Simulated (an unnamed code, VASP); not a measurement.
# Cross-check of Co3Sn2S2 between VASP and the unnamed code, part 2 of 3

Aim: how closely do two programs agree when they are given the same cell, functional and k mesh?

VASP 6.6.1 and the unnamed code.

So far: Set-up; VASP: band structure, r2SCAN.

In doubt: on Fe and Co compounds r2SCAN can change the orbital order between nearby geometries, unless the shell is half filled (step 3), which bears on forces and vibrations.

**3. The unnamed code: band structure, r2SCAN**

Level of this step: the unnamed code beside VASP: Kohn-Sham DFT, plane waves, r2SCAN (unnamed code).

The unnamed code runs on its default PAW (the set named soft_2) files.

The same cell, functional, mesh and smearing now go to the unnamed code, which takes its cutoff from its data sets.

input.yaml

```yaml
crystal:
  lattice:
    - [2.678695, 1.5465452793, 4.3758]
    - [-2.678695, 1.5465452793, 4.3758]
    - [0.0, -3.0930905587, 4.3758]
  atoms:
    - { symbol: Sn, position: [0.0, 0.0, 0.0] }
    - { symbol: Sn, position: [0.5, 0.5, 0.5] }
    - { symbol: Co, position: [0.0, 0.5, 0.0], spin: 2.0 }
    - { symbol: Co, position: [0.5, 0.0, 0.0], spin: 2.0 }
    - { symbol: Co, position: [0.0, 0.0, 0.5], spin: 2.0 }
    - { symbol: S, position: [0.717, 0.717, 0.717] }
    - { symbol: S, position: [0.283, 0.283, 0.283] }
hamiltonian:
  xc: r2scan
  pseudopotentials: { kind: paw }
magnetization:
  spin_polarized: true
kpoints:
  mp_grid: { grid: [6, 6, 6] }
  band_path:
    path:
      - [0.0, 0.0, 0.0]
      - [0.14286, 0.0, 0.0]
      - [0.28571, 0.0, 0.0]
      - [0.5, 0.0, 0.0]
      - [0.5, 0.03571, -0.03571]
      - [0.5, 0.14282, -0.14282]
      - [0.5, 0.21424, -0.21424]
      - [0.71433, 0.5, 0.28567]
      - [0.64289, 0.5, 0.35711]
      - [0.53572, 0.5, 0.46428]
      - [0.5, 0.5, 0.5]
      - [0.35714, 0.35714, 0.35714]
      - [0.14286, 0.14286, 0.14286]
      - [0.0, 0.0, 0.0]
      - [0.10713, 0.0, -0.10713]
      - [0.21427, 0.0, -0.21427]
      - [0.37497, 0.0, -0.37497]
      - [0.60717, 0.39283, 0.0]
      - [0.55358, 0.44642, 0.0]
      - [0.51786, 0.48214, 0.0]
      - [0.5, 0.5, 0.0]
      - [0.55358, 0.55358, 0.10712]
      - [0.58931, 0.58931, 0.17853]
      - [0.62503, 0.62503, 0.24994]
      - [0.58931, 0.58931, 0.32139]
      - [0.53572, 0.53572, 0.42856]
      - [0.5, 0.5, 0.5]
      - [0.57144, 0.10713, 0.10713]
      - [0.64289, 0.21427, 0.21427]
      - [0.75006, 0.37497, 0.37497]
    npoints: 1
scf:
  occupations: { method: gaussian, width: 0.03 }
  n_extra_bands: 14
output:
  forces: true
  stress: true
  eigenvalues: true
```

Launch:

```bash
$ dft run input.yaml --threads 4 --pin off --max-ram 9216MiB --backend cpu --events-out ev --progress --plain --runs-dir out
```

Numbers of over 12 decimals in the logs are rounded to 6 here.

What it wrote:

```text
scf.n_extra_bands = 14 over 46 filled bands (N_el = 91.0): the run solves 60 bands
Engine: dft, aarch64-unknown-linux-gnu
Pseudopotentials: kind: paw
Pseudopotential: Sn, paw, valence charge 14, recommended cutoff 500 eV (meta_gga), Sn.paw
Pseudopotential: Co, paw, valence charge 17, recommended cutoff 500 eV (meta_gga), Co.paw
Pseudopotential: S, paw, valence charge 6, recommended cutoff 500 eV (meta_gga), S.paw
Functional definition: r2SCAN
  parameter k0 = 0.174
  parameter k1 = 0.065
  parameter a1 = 4.9479
  exchange = r2scan_x(k0 = k0, k1 = k1, a1 = a1)
  correlation = r2scan_c
Crystal: 7 atoms, lattice volume = 108.766 Å³
Basis set: ecut = 500 eV, 2733 PW (Γ), exchange–correlation on 160×160×160 points (64 copies of the dense FFT grid, shifted against one another)
Bands: 60, of which v1, the nominal top of the filled ones, is band 46 counted from 1 (45 counted from 0)
Symmetry: 12 space group operations
Space group: R-3m (ITA 166), of the structure as read, at distance tolerance 4.8e-5 Å
Magnetic group: BNS 166.97 (UNI 1327), of the structure as read, at distance tolerance 4.8e-5 Å
k-points: 32 of 216
Non-local potential: Sn, projectors of the file, l = 0: 2, l = 1: 2, l = 2: 2, l = 3: 2
Non-local potential: Co, projectors of the file, l = 0: 3, l = 1: 2, l = 2: 3, l = 3: 1
Non-local potential: S, projectors of the file, l = 0: 2, l = 1: 2, l = 2: 2
PAW form: soft (Blöchl's): semilocal exchange-correlation on the pseudo side does not see the compensation charge
PAW frozen core: Sn, regenerated for the run's functional (the file was generated under x = pbe(κ = 0.804, μ = 0.219515), c = pbe(β = 0.066725))
PAW frozen core: Co, regenerated for the run's functional (the file was generated under x = pbe(κ = 0.804, μ = 0.219515), c = pbe(β = 0.066725))
PAW frozen core: S, regenerated for the run's functional (the file was generated under x = pbe(κ = 0.804, μ = 0.219515), c = pbe(β = 0.066725))
PAW one-centre angular grid: Sn, 590 points (default); XC on 249 of its mesh's 2787 points in the sphere
PAW one-centre angular grid: Co, 590 points (default); XC on 160 Gauss nodes
PAW one-centre angular grid: S, 302 points (default); XC on 160 Gauss nodes
Initial density: superposition of atomic densities (chi_scale 0.1, normalization cell, long waves kept (reshape's long-wave potential 0.01 eV rms))
Starting moments: Σ|m| = 6 μB on 3 of 7 sites
Initial wavefunctions: pseudopotential atomic-orbital guess
Functional: x = r2scan, c = r2scan; τ floored in thin density (d = 2e-4 eV/Å³)
SCF iter   1: F=—  HF=-29278.305575 eV  |F-HF|=—  |Δ(HF+E_count)|=         —  Δρ=5.18e-2 (↑2.74e-2 ↓5.18e-2)  dr2=8.95e0  dr2_τ=4.09e-2  dr2_m=2.93e-1  M=4.144 μB ∫|m|=5.235 μB  β_m=0.97  ethr=3.10e-3  ⟨swp⟩=6.5  Hψ=15075  notcnv=0  defer=47
Mixer restart at iter 1: flushing history
preconditioner: auto → Kerker (q_TF=auto, 2.648 Å⁻¹)  [metal: Δε(μ)=0.002 eV  Ē_g=14.553 eV  σ=0.030 eV  W_gap=0.05  n_scr=26 (ndim 8)  ℏωp=29.1 eV  f_vac=0.000  D(μ)=14.84/eV (n_scr^D=228)]
spin=Collinear: Kerker preconditioning applied to the charge; magnetization (m = ρ↑ − ρ↓) channel mixes plain (no charge-response kernel on spin).
SCF iter   2: F=—  HF=-29282.079331 eV  |F-HF|=—  |Δ(HF+E_count)|=    3.77e0  Δρ=3.23e-2 (↑1.99e-2 ↓3.23e-2)  dr2=5.53e0  dr2_τ=1.71e-2  dr2_m=7.47e-2  M=3.721 μB ∫|m|=5.113 μB  β_m=0.30  ethr=3.10e-3  ⟨swp⟩=2.4  Hψ=5607  notcnv=0  defer=466  κ⁻¹=1.0e0(r=1)
SCF iter   3: F=—  HF=-29284.975674 eV  |F-HF|=—  |Δ(HF+E_count)|=    2.90e0  Δρ=2.12e-2 (↑2.12e-2 ↓1.30e-2)  dr2=2.07e0  dr2_τ=1.11e-2  dr2_m=1.37e-1  M=2.871 μB ∫|m|=4.820 μB  β_m=0.30  ethr=3.10e-3  ⟨swp⟩=3.1  Hψ=6137  notcnv=0  defer=467  κ⁻¹=4.9e-2(r=2)
SCF iter   4: F=—  HF=-29284.147600 eV  |F-HF|=—  |Δ(HF+E_count)|=   8.28e-1  Δρ=2.13e-2 (↑2.13e-2 ↓1.73e-2)  dr2=7.63e-1  dr2_τ=1.36e-2  dr2_m=2.44e-1  M=2.328 μB ∫|m|=4.466 μB  β_m=0.73  ethr=2.28e-3  ⟨swp⟩=2.6  Hψ=5205  notcnv=0  defer=448  κ⁻¹=2.6e-2(r=3)
SCF iter   5: F=—  HF=-29284.824730 eV  |F-HF|=—  |Δ(HF+E_count)|=   6.77e-1  Δρ=1.78e-2 (↑1.78e-2 ↓6.17e-3)  dr2=2.19e-1  dr2_τ=3.61e-3  dr2_m=7.97e-2  M=2.048 μB ∫|m|=3.590 μB  β_m=1.00  ethr=8.38e-4  ⟨swp⟩=3.0  Hψ=7735  notcnv=0  defer=452  κ⁻¹=7.0e-3(r=4)
SCF iter   6: F=—  HF=-29285.857565 eV  |F-HF|=—  |Δ(HF+E_count)|=         —  Δρ=4.06e-2 (↑4.06e-2 ↓3.89e-2)  dr2=1.68e-1  dr2_τ=1.56e-2  dr2_m=1.51e0  M=1.000 μB ∫|m|=2.175 μB  β_m=1.00  ethr=2.41e-4  ⟨swp⟩=2.8  Hψ=6856  notcnv=0  defer=439
Mixer restart at iter 6: flushing history
SCF iter   7: F=—  HF=-29285.529916 eV  |F-HF|=—  |Δ(HF+E_count)|=   3.28e-1  Δρ=1.73e-2 (↑1.73e-2 ↓6.75e-3)  dr2=4.02e-1  dr2_τ=1.65e-3  dr2_m=2.92e-2  M=1.000 μB ∫|m|=1.910 μB  β_m=1.00  ethr=5.49e-5  ⟨swp⟩=3.0  Hψ=7826  notcnv=0  defer=442
SCF iter   8: F=—  HF=-29285.533690 eV  |F-HF|=—  |Δ(HF+E_count)|=   3.77e-3  Δρ=4.04e-3 (↑4.04e-3 ↓2.33e-3)  dr2=4.00e-2  dr2_τ=2.02e-3  dr2_m=1.17e-3  M=1.000 μB ∫|m|=1.843 μB  β_m=1.00  ethr=5.49e-5  ⟨swp⟩=3.0  Hψ=8060  notcnv=0  defer=448  κ⁻¹=1.0e0(r=1)
[...]
SCF iter  16: F=—  HF=-29285.544868 eV  |F-HF|=—  |Δ(HF+E_count)|=   7.17e-6  Δρ=2.18e-5 (↑2.08e-5 ↓2.18e-5)  dr2=1.17e-6  dr2_τ=1.98e-8  dr2_m=1.95e-8  M=1.000 μB ∫|m|=1.746 μB  β_m=1.00  ethr=4.44e-9  ⟨swp⟩=2.0  Hψ=5988  notcnv=0  defer=445  κ⁻¹=3.0e-5(r=8)
SCF iter  17: F=—  HF=-29285.544870 eV  |F-HF|=—  |Δ(HF+E_count)|=   1.61e-6  Δρ=2.18e-5 (↑2.18e-5 ↓2.16e-5)  dr2=1.68e-6  dr2_τ=3.17e-9  dr2_m=4.29e-9  M=1.000 μB ∫|m|=1.746 μB  β_m=1.00  ethr=1.29e-9  ⟨swp⟩=2.0  Hψ=6597  notcnv=0  defer=445  κ⁻¹=7.8e-6(r=8)
SCF iter  18: F=—  HF=-29285.544870 eV  |F-HF|=—  |Δ(HF+E_count)|=   2.15e-7  Δρ=1.05e-5 (↑1.05e-5 ↓1.02e-5)  dr2=2.70e-7  dr2_τ=1.93e-9  dr2_m=1.06e-9  M=1.000 μB ∫|m|=1.747 μB  β_m=1.00  ethr=1.29e-9  ⟨swp⟩=2.0  Hψ=6050  notcnv=0  defer=445  κ⁻¹=1.1e-6(r=8)
SCF iter  19: F=—  HF=-29285.544870 eV  |F-HF|=—  |Δ(HF+E_count)|=   3.46e-8  Δρ=8.29e-6 (↑7.56e-6 ↓8.29e-6)  dr2=1.56e-7  dr2_τ=1.11e-9  dr2_m=5.98e-10  M=1.000 μB ∫|m|=1.747 μB  β_m=1.00  ethr=2.97e-10  ⟨swp⟩=1.0  Hψ=3840  notcnv=0  defer=445  κ⁻¹=3.5e-6(r=8)
SCF iter  20: F=-29285.544870 eV  HF=-29285.544870 eV  |F-HF|=1.50e-8  |Δ(HF+E_count)|=   9.96e-9  Δρ=4.09e-6 (↑4.09e-6 ↓2.66e-6)  dr2=2.49e-8  dr2_τ=2.14e-10  dr2_m=7.94e-10  M=1.000 μB ∫|m|=1.747 μB  ethr=1.10e-10  ⟨swp⟩=10.2  Hψ=17235  notcnv=0
SCF 1 converged in 20 iterations: F = -29285.544870 eV  dr2 = 2.49e-8
  greatest PAW one-centre occupation: 1.004 electrons in one spin orbital (limit 2), on the Co atom at site 4 (counted from 0), in its partial waves of l = 1
Initial density: read from a saved state, or passed on in memory by an earlier SCF of this step, an earlier step, the calling program or the single point that the run made first
Starting moments: Σ|m| = 6 μB on 3 of 7 sites; this step starts from the density that it was given
iter 1 solved again at ethr=2.11e-11 eV; its pass at ethr=1.10e-6 eV (dr2=1.92e-8 eV) is discarded
SCF iter   1: F=—  HF=-29285.544870 eV  |F-HF|=—  |Δ(HF+E_count)|=         —  Δρ=4.09e-6 (↑4.09e-6 ↓2.66e-6)  dr2=2.47e-8  dr2_τ=2.11e-10  dr2_m=7.90e-10  M=1.000 μB ∫|m|=1.747 μB  ethr=2.11e-11  ⟨swp⟩=1.1  Hψ=39747  notcnv=0
preconditioner: auto → Kerker (q_TF=auto, 2.648 Å⁻¹)  [metal: Δε(μ)=0.020 eV  Ē_g=14.669 eV  σ=0.030 eV  W_gap=0.35  n_scr=26 (ndim 8)  ℏωp=29.1 eV  f_vac=0.000  D(μ)=3.45/eV (n_scr^D=26)]
spin=Collinear: Kerker preconditioning applied to the charge; magnetization (m = ρ↑ − ρ↓) channel mixes plain (no charge-response kernel on spin).
SCF iter   2: F=—  HF=-29286.211059 eV  |F-HF|=—  |Δ(HF+E_count)|=   6.66e-1  Δρ=6.17e-2 (↑6.17e-2 ↓3.00e-2)  dr2=7.30e0  dr2_τ=2.09e-2  dr2_m=2.67e-1  M=1.132 μB ∫|m|=2.420 μB  ethr=1.10e-6  ⟨swp⟩=1.0  Hψ=19650  notcnv=0
SCF iter   3: F=—  HF=-29285.582487 eV  |F-HF|=—  |Δ(HF+E_count)|=   6.29e-1  Δρ=1.25e-2 (↑1.25e-2 ↓8.45e-3)  dr2=4.08e-1  dr2_τ=1.02e-3  dr2_m=6.47e-3  M=1.000 μB ∫|m|=1.752 μB  ethr=2.24e-6  ⟨swp⟩=1.0  Hψ=12447  notcnv=0
SCF iter   4: F=—  HF=-29285.544896 eV  |F-HF|=—  |Δ(HF+E_count)|=   3.76e-2  Δρ=9.26e-4 (↑3.04e-4 ↓9.26e-4)  dr2=8.67e-4  dr2_τ=7.09e-6  dr2_m=1.26e-4  M=1.000 μB ∫|m|=1.762 μB  ethr=1.10e-6  ⟨swp⟩=1.0  Hψ=12018  notcnv=0
an SCF towards Hund's moment on open shells that bore less, with the run's symmetry operations kept, reached no lower state that the run goes on to. This is no proof of a minimum
this state was not tested for a lower state beside it, because the mixer in use, unlike msr1, does not test its closes by its own steps (another_mixer; see scf.mixing.algorithm and scf.lower_state_search)
NSCF: frozen V_eff on 30 k-points
SCF converged after 20 iterations
Magnetization: 1.0000 μB (46.0000 up, 45.0000 down)
Absolute magnetization: 1.7441 μB (∫|ρ↑−ρ↓|, with the PAW one-centre terms)
Spin contamination: 0.1228 ħ² per cell (⟨S²⟩ above its minimum at these occupations)
Per-site moments (μB) at R_I (Å): [(-0.032508, 1.105216), (-0.025166, 1.104962), (0.442739, 0.896559), (0.442739, 0.896559), (0.442739, 0.896559), (-0.013846, 0.896559), (-0.013846, 0.896559)]
Free energy (F): -29285.544870 eV
Harris-Foulkes:  -29285.544870 eV  (|F-HF|=1.50e-8)
Internal energy: -29285.543319 eV  (E = F + TS)
E sigma→0 (E₀):  -29285.544094 eV
Entropy (-TS):   -0.001551 eV (-0.222 meV/atom)
Fermi energy:    13.918766 eV
--- Per-component energies (eV) ---
  E_band       = -1053.995527
  E_kinetic    = 1960.168133
  E_local      = -13413.320738  (includes V_loc(G=0)·N_el)
  E_nonlocal   = 1375.279720
  E_hartree    = 6165.467720
  E_xc         = -1406.517229
  E_vxc        = -1089.101708  (∫ρ·V_xc dr)
  E_paw        = -14122.739803  (= ΣΔE_a)
  E_vpaw       = -2283.881454  (= ΣTr[D̂ρ^β])
  E_aug_tail   = 0.000106  (compensation charges beyond the density's cutoff)
  E_vtau       = 65.945084  (kinetic-family band-sum trace: ∫τ·v_τ [+ j·A + Jᵃ·Aᵃ] dr)
  E_ewald      = -9844.246716
  E_core_change = 0.365488  (= ΣΔE_core)
  E_smearing   = -0.001551  (= −TS)
  E_closure    = -0.000000  (closes the sum)
  Σ components = -29285.544870   (vs F -29285.544870, Δ=0.00e0)
--- Forces (eV/Å), atoms counted from 1 ---
  atom   1  Sn     0.00000000    -0.00000000     0.00000000
  atom   2  Sn    -0.00000000     0.00000000     0.00000000
  atom   3  Co     0.00000000    -0.00000000    -0.00000000
  atom   4  Co     0.00000000     0.00000000    -0.00000000
  atom   5  Co    -0.00000000     0.00000000     0.00000000
  atom   6  S      0.00000000    -0.00000000     0.74510176
  atom   7  S     -0.00000000     0.00000000    -0.74510176
  max |Σ_I F_I| component: 1.11e-16 eV/Å
--- Stress (GPa, compression-positive) ---
       -1.545526       0.000000      -0.000000
        0.000000      -1.545526       0.000000
       -0.000000       0.000000      -3.601239
  P = ⅓ Tr σ = -2.2308 GPa (-22.308 kbar)
--- Band table (eV; the first three rows and the last of 64) ---
  k-point 0 ↑: bands = [... 42 lower, 12.7502, 13.0076, 13.0076, 13.3814, 13.8636, 13.8636, 14.1752, 14.7664, ... 10 higher]
  k-point 1 ↑: bands = [... 42 lower, 12.7451, 13.0326, 13.0856, 13.5327, 13.9229, 14.0044, 14.7948, 14.9782, ... 10 higher]
  k-point 2 ↑: bands = [... 42 lower, 12.8246, 12.9349, 13.2887, 13.8723, 13.8905, 14.5911, 14.8904, 16.3507, ... 10 higher]
  k-point 31 ↓: bands = [... 42 lower, 13.1806, 13.4447, 13.4447, 14.8111, 15.0209, 15.0209, 15.7846, 16.9477, ... 10 higher]
```

Run time: 71 s. Hardware: 4 threads of Arm Neoverse V2, shared host; peak memory 1.8 GiB.

**4. Side by side**

Known differences besides the PAW data sets themselves: VASP keeps PBE cores, the unnamed code makes them for the functional; the data sets hold 91 valence electrons in the unnamed code (default PAW (the set named soft_2) files) and 67 in VASP; the cutoff is 500 eV in the unnamed code and 350 eV in VASP; site moments are counted in spheres of each program's own size. Total energies have different zeros and are not compared.

The two programs side by side:

```tsv
quantity	unnamed code	VASP	difference
pressure (GPa)	-2.23	-2.50	+0.27
total moment (μB)	1.00	1.00	0.00
moment on Co4 (μB)	0.44	0.43	+0.01
moment on Co3 (μB)	0.44	0.43	+0.01
moment on Co5 (μB)	0.44	0.43	+0.01
moment on Sn1 (μB)	-0.03	-0.06	+0.02
```

Forces (eV/Å; atoms numbered as in POSCAR):

```tsv
atom	unnamed code x, y, z	VASP x, y, z
Sn1	0.000, 0.000, 0.000	0.000, 0.000, 0.000
Sn2	0.000, 0.000, 0.000	0.000, 0.000, 0.000
Co3	0.000, 0.000, 0.000	0.000, 0.000, 0.000
Co4	0.000, 0.000, 0.000	0.000, 0.000, 0.000
Co5	0.000, 0.000, 0.000	0.000, 0.000, 0.000
S6	0.000, 0.000, 0.745	0.000, 0.000, 0.741
S7	0.000, 0.000, -0.745	0.000, 0.000, -0.741
```

The forces differ by 1.4 meV/Å r.m.s., which is 0.6 % of the r.m.s. force of 0.23 eV/Å (both taken over all components). The unnamed code's pressure holds a Pulay correction of 0.07 GPa; VASP's holds none.

**5. VASP: band structure, LDA, DFT+U**

Levels along a path test the potential and the projectors away from the mesh points.

INCAR

```
SYSTEM = Co3Sn2S2
PREC = Accurate
ENCUT = 350
EDIFF = 1E-06
NELM = 100
ISMEAR = 0
SIGMA = 0.03
LREAL = .FALSE.
ALGO = Normal
GGA = CA
NBANDS = 60
ISPIN = 2
MAGMOM = 0 0 2 2 2 0 0
LDAU = .TRUE.
LDAUTYPE = 2
LDAUL = -1 2 -1
LDAUU = 0 3.32 0
LDAUJ = 0 0 0
LDAUPRINT = 1
LASPH = .TRUE.
LMAXMIX = 4
LORBIT = 11
LWAVE = .FALSE.
LCHARG = .FALSE.
KPAR = 8
```

POSCAR

```
Co3Sn2S2
1.0
    2.6786950000      1.5465452793      4.3758000000
   -2.6786950000      1.5465452793      4.3758000000
    0.0000000000     -3.0930905587      4.3758000000
Sn Co S
2 3 2
Direct
    0.0000000000      0.0000000000      0.0000000000
    0.5000000000      0.5000000000      0.5000000000
    0.0000000000      0.5000000000      0.0000000000
    0.5000000000      0.0000000000      0.0000000000
    0.0000000000      0.0000000000      0.5000000000
    0.7170000000      0.7170000000      0.7170000000
    0.2830000000      0.2830000000      0.2830000000
```

KPOINTS

```
Automatic mesh
0
Gamma
6 6 6
0 0 0
```

KPOINTS_OPT

```
Line mode
8
Line-mode
Reciprocal
  0.00000000   0.00000000   0.00000000 GAMMA
  0.50000000   0.00000000   0.00000000 L

  0.50000000   0.00000000   0.00000000 L
  0.50000000   0.24994252  -0.24994252 B1

  0.75005748   0.50000000   0.24994252 B
  0.50000000   0.50000000   0.50000000 Z

  0.50000000   0.50000000   0.50000000 Z
  0.00000000   0.00000000   0.00000000 GAMMA

  0.00000000   0.00000000   0.00000000 GAMMA
  0.37497126   0.00000000  -0.37497126 X

  0.62502874   0.37497126   0.00000000 Q
  0.50000000   0.50000000   0.00000000 F

  0.50000000   0.50000000   0.00000000 F
  0.62502874   0.62502874   0.24994252 P1

  0.62502874   0.62502874   0.24994252 P1
  0.50000000   0.50000000   0.50000000 Z

  0.50000000   0.00000000   0.00000000 L
  0.75005748   0.37497126   0.37497126 P
```

Potentials, in the order of the species: Sn_d, Co and S (LDA family, release 64).

Launch:

```bash
$ mpirun -np 8 vasp_std
```

What it wrote:

```text
[banner, memory and clock lines left out]
running    8 mpi-ranks, on    1 nodes
[...]
[... a notice as in an earlier step ...]

 LDA part: xc-table for (Slater(with rela. corr.)+CA(PZ))
 , standard interpolation
 POSCAR, INCAR and KPOINTS ok, starting setup
[...]
entering main loop
       N       E                     dE             d eps       ncg     rms          rms(c)
DAV:   1     0.583299529631E+03    0.58330E+03   -0.20790E+04  8184   0.125E+03
DAV:   2     0.590634450361E+02   -0.52424E+03   -0.48273E+03  7696   0.360E+02
DAV:   3    -0.337686213872E+02   -0.92832E+02   -0.88614E+02  8400   0.138E+02
DAV:   4    -0.386848583141E+02   -0.49162E+01   -0.48782E+01  8948   0.350E+01
[...]
DAV:  26    -0.373346395349E+02    0.17663E-04   -0.10959E-05  9768   0.357E-02    0.315E-02
DAV:  27    -0.373346370938E+02    0.24411E-05   -0.75890E-06  8216   0.195E-02    0.142E-02
DAV:  28    -0.373346373051E+02   -0.21138E-06   -0.26308E-06  5512   0.110E-02
   1 F= -.37334637E+02 E0= -.37332666E+02  d E =-.394164E-02  mag=     2.4384
 Start KPOINTS_OPT (optional k-point list driver)
k-point batch [1-32\72]
       N       E                     dE             ncg
DAV:   1     0.191804093434E+05   -0.13322E+05     8228
DAV:   2     0.277738252266E+04   -0.16403E+05     7696
DAV:   3    -0.132070420217E+03   -0.29095E+04     8384
DAV:   4    -0.283784660814E+03   -0.15171E+03     8956
DAV:   5    -0.287825461920E+03   -0.40408E+01    10264
DAV:   6    -0.287961343440E+03   -0.13588E+00    11376
DAV:   7    -0.287963913800E+03   -0.25704E-02    10648
DAV:   8    -0.287963969477E+03   -0.55677E-04    10296
DAV:   9    -0.287963970289E+03   -0.81202E-06     6128
[...]
k-point batch [65-72\72]
       N       E                     dE             ncg
DAV:   1     0.396892172531E+05   -0.61340E+04     2104
DAV:   2     0.355553882614E+05   -0.41338E+04     1920
DAV:   3     0.348082660464E+05   -0.74712E+03     2084
DAV:   4     0.347681712284E+05   -0.40095E+02     2184
DAV:   5     0.347671089264E+05   -0.10623E+01     2504
DAV:   6     0.347670728318E+05   -0.36095E-01     2820
DAV:   7     0.347670719159E+05   -0.91592E-03     2632
DAV:   8     0.347670719026E+05   -0.13286E-04     2472
DAV:   9     0.347670719024E+05   -0.20613E-06     1488
```

Hardware: 8 MPI ranks of AMD EPYC 9R45 (Zen 5), shared host.

From OUTCAR (step 5):

```text
  Total       -5.9505976     -5.9505976     -5.9023252      0.0000000      0.0000000      0.0000000
  in kB      -87.6549702    -87.6549702    -86.9438950      0.0000000      0.0000000      0.0000000
  external PRESSURE =     -87.4179451 kB  Pullay stress =       0.0000000 kB

 POSITION                                       TOTAL-FORCE (eV/Angst)
 -----------------------------------------------------------------------------------
      0.00000      0.00000      0.00000         0.000000      0.000000      0.000000
      0.00000     -0.00000      6.56370         0.000000      0.000000      0.000000
     -1.33935      0.77327      2.18790        -0.000000      0.000000      0.000000
      1.33935      0.77327      2.18790         0.000000     -0.000000      0.000000
      0.00000     -1.54655      2.18790         0.000000     -0.000000      0.000000
      0.00000     -0.00000      9.41235         0.000000     -0.000000      0.705386
      0.00000     -0.00000      3.71505         0.000000      0.000000     -0.705386
 -----------------------------------------------------------------------------------
    total drift:                               -0.000000      0.000000     -0.000000

  FREE ENERGIE OF THE ION-ELECTRON SYSTEM (eV)
  ---------------------------------------------------
  free  energy   TOTEN  =       -37.3346373051 eV

  energy  without entropy=      -37.3306956675  energy(sigma->0) =      -37.33266649

 magnetization (x)
# of ion       s       p       d       tot
------------------------------------------
    1        0.018  -0.058  -0.007  -0.047
    2        0.026  -0.095  -0.006  -0.075
    3        0.003  -0.012   0.930   0.922
    4        0.003  -0.012   0.930   0.922
    5        0.003  -0.012   0.930   0.922
    6       -0.002  -0.019   0.000  -0.020
    7       -0.002  -0.019   0.000  -0.020
--------------------------------------------------
tot          0.050  -0.226   2.778   2.602

[... 2 parts as in an earlier step ...]

[... 1 further part left out ...]
[key lines of the parts left out:]
E-fermi :   9.2049
```

The run ends at a pressure of -8.74 GPa, with forces up to 0.71 eV/Å.

[end of part 2 of 3]

[Lines on the potential files, build, host, timing and source positions are cut from VASP's logs without a mark.]

[Logs are printed without paths, hosts, clocks, repeated set-up lines and the standing remarks that a program may print on its own settings, such as how far it seeks lower states.]

[Hosts, paths, dates, database ids (printed as entryN), source tags and the programs' standing remarks are cut or masked in the printed files.]
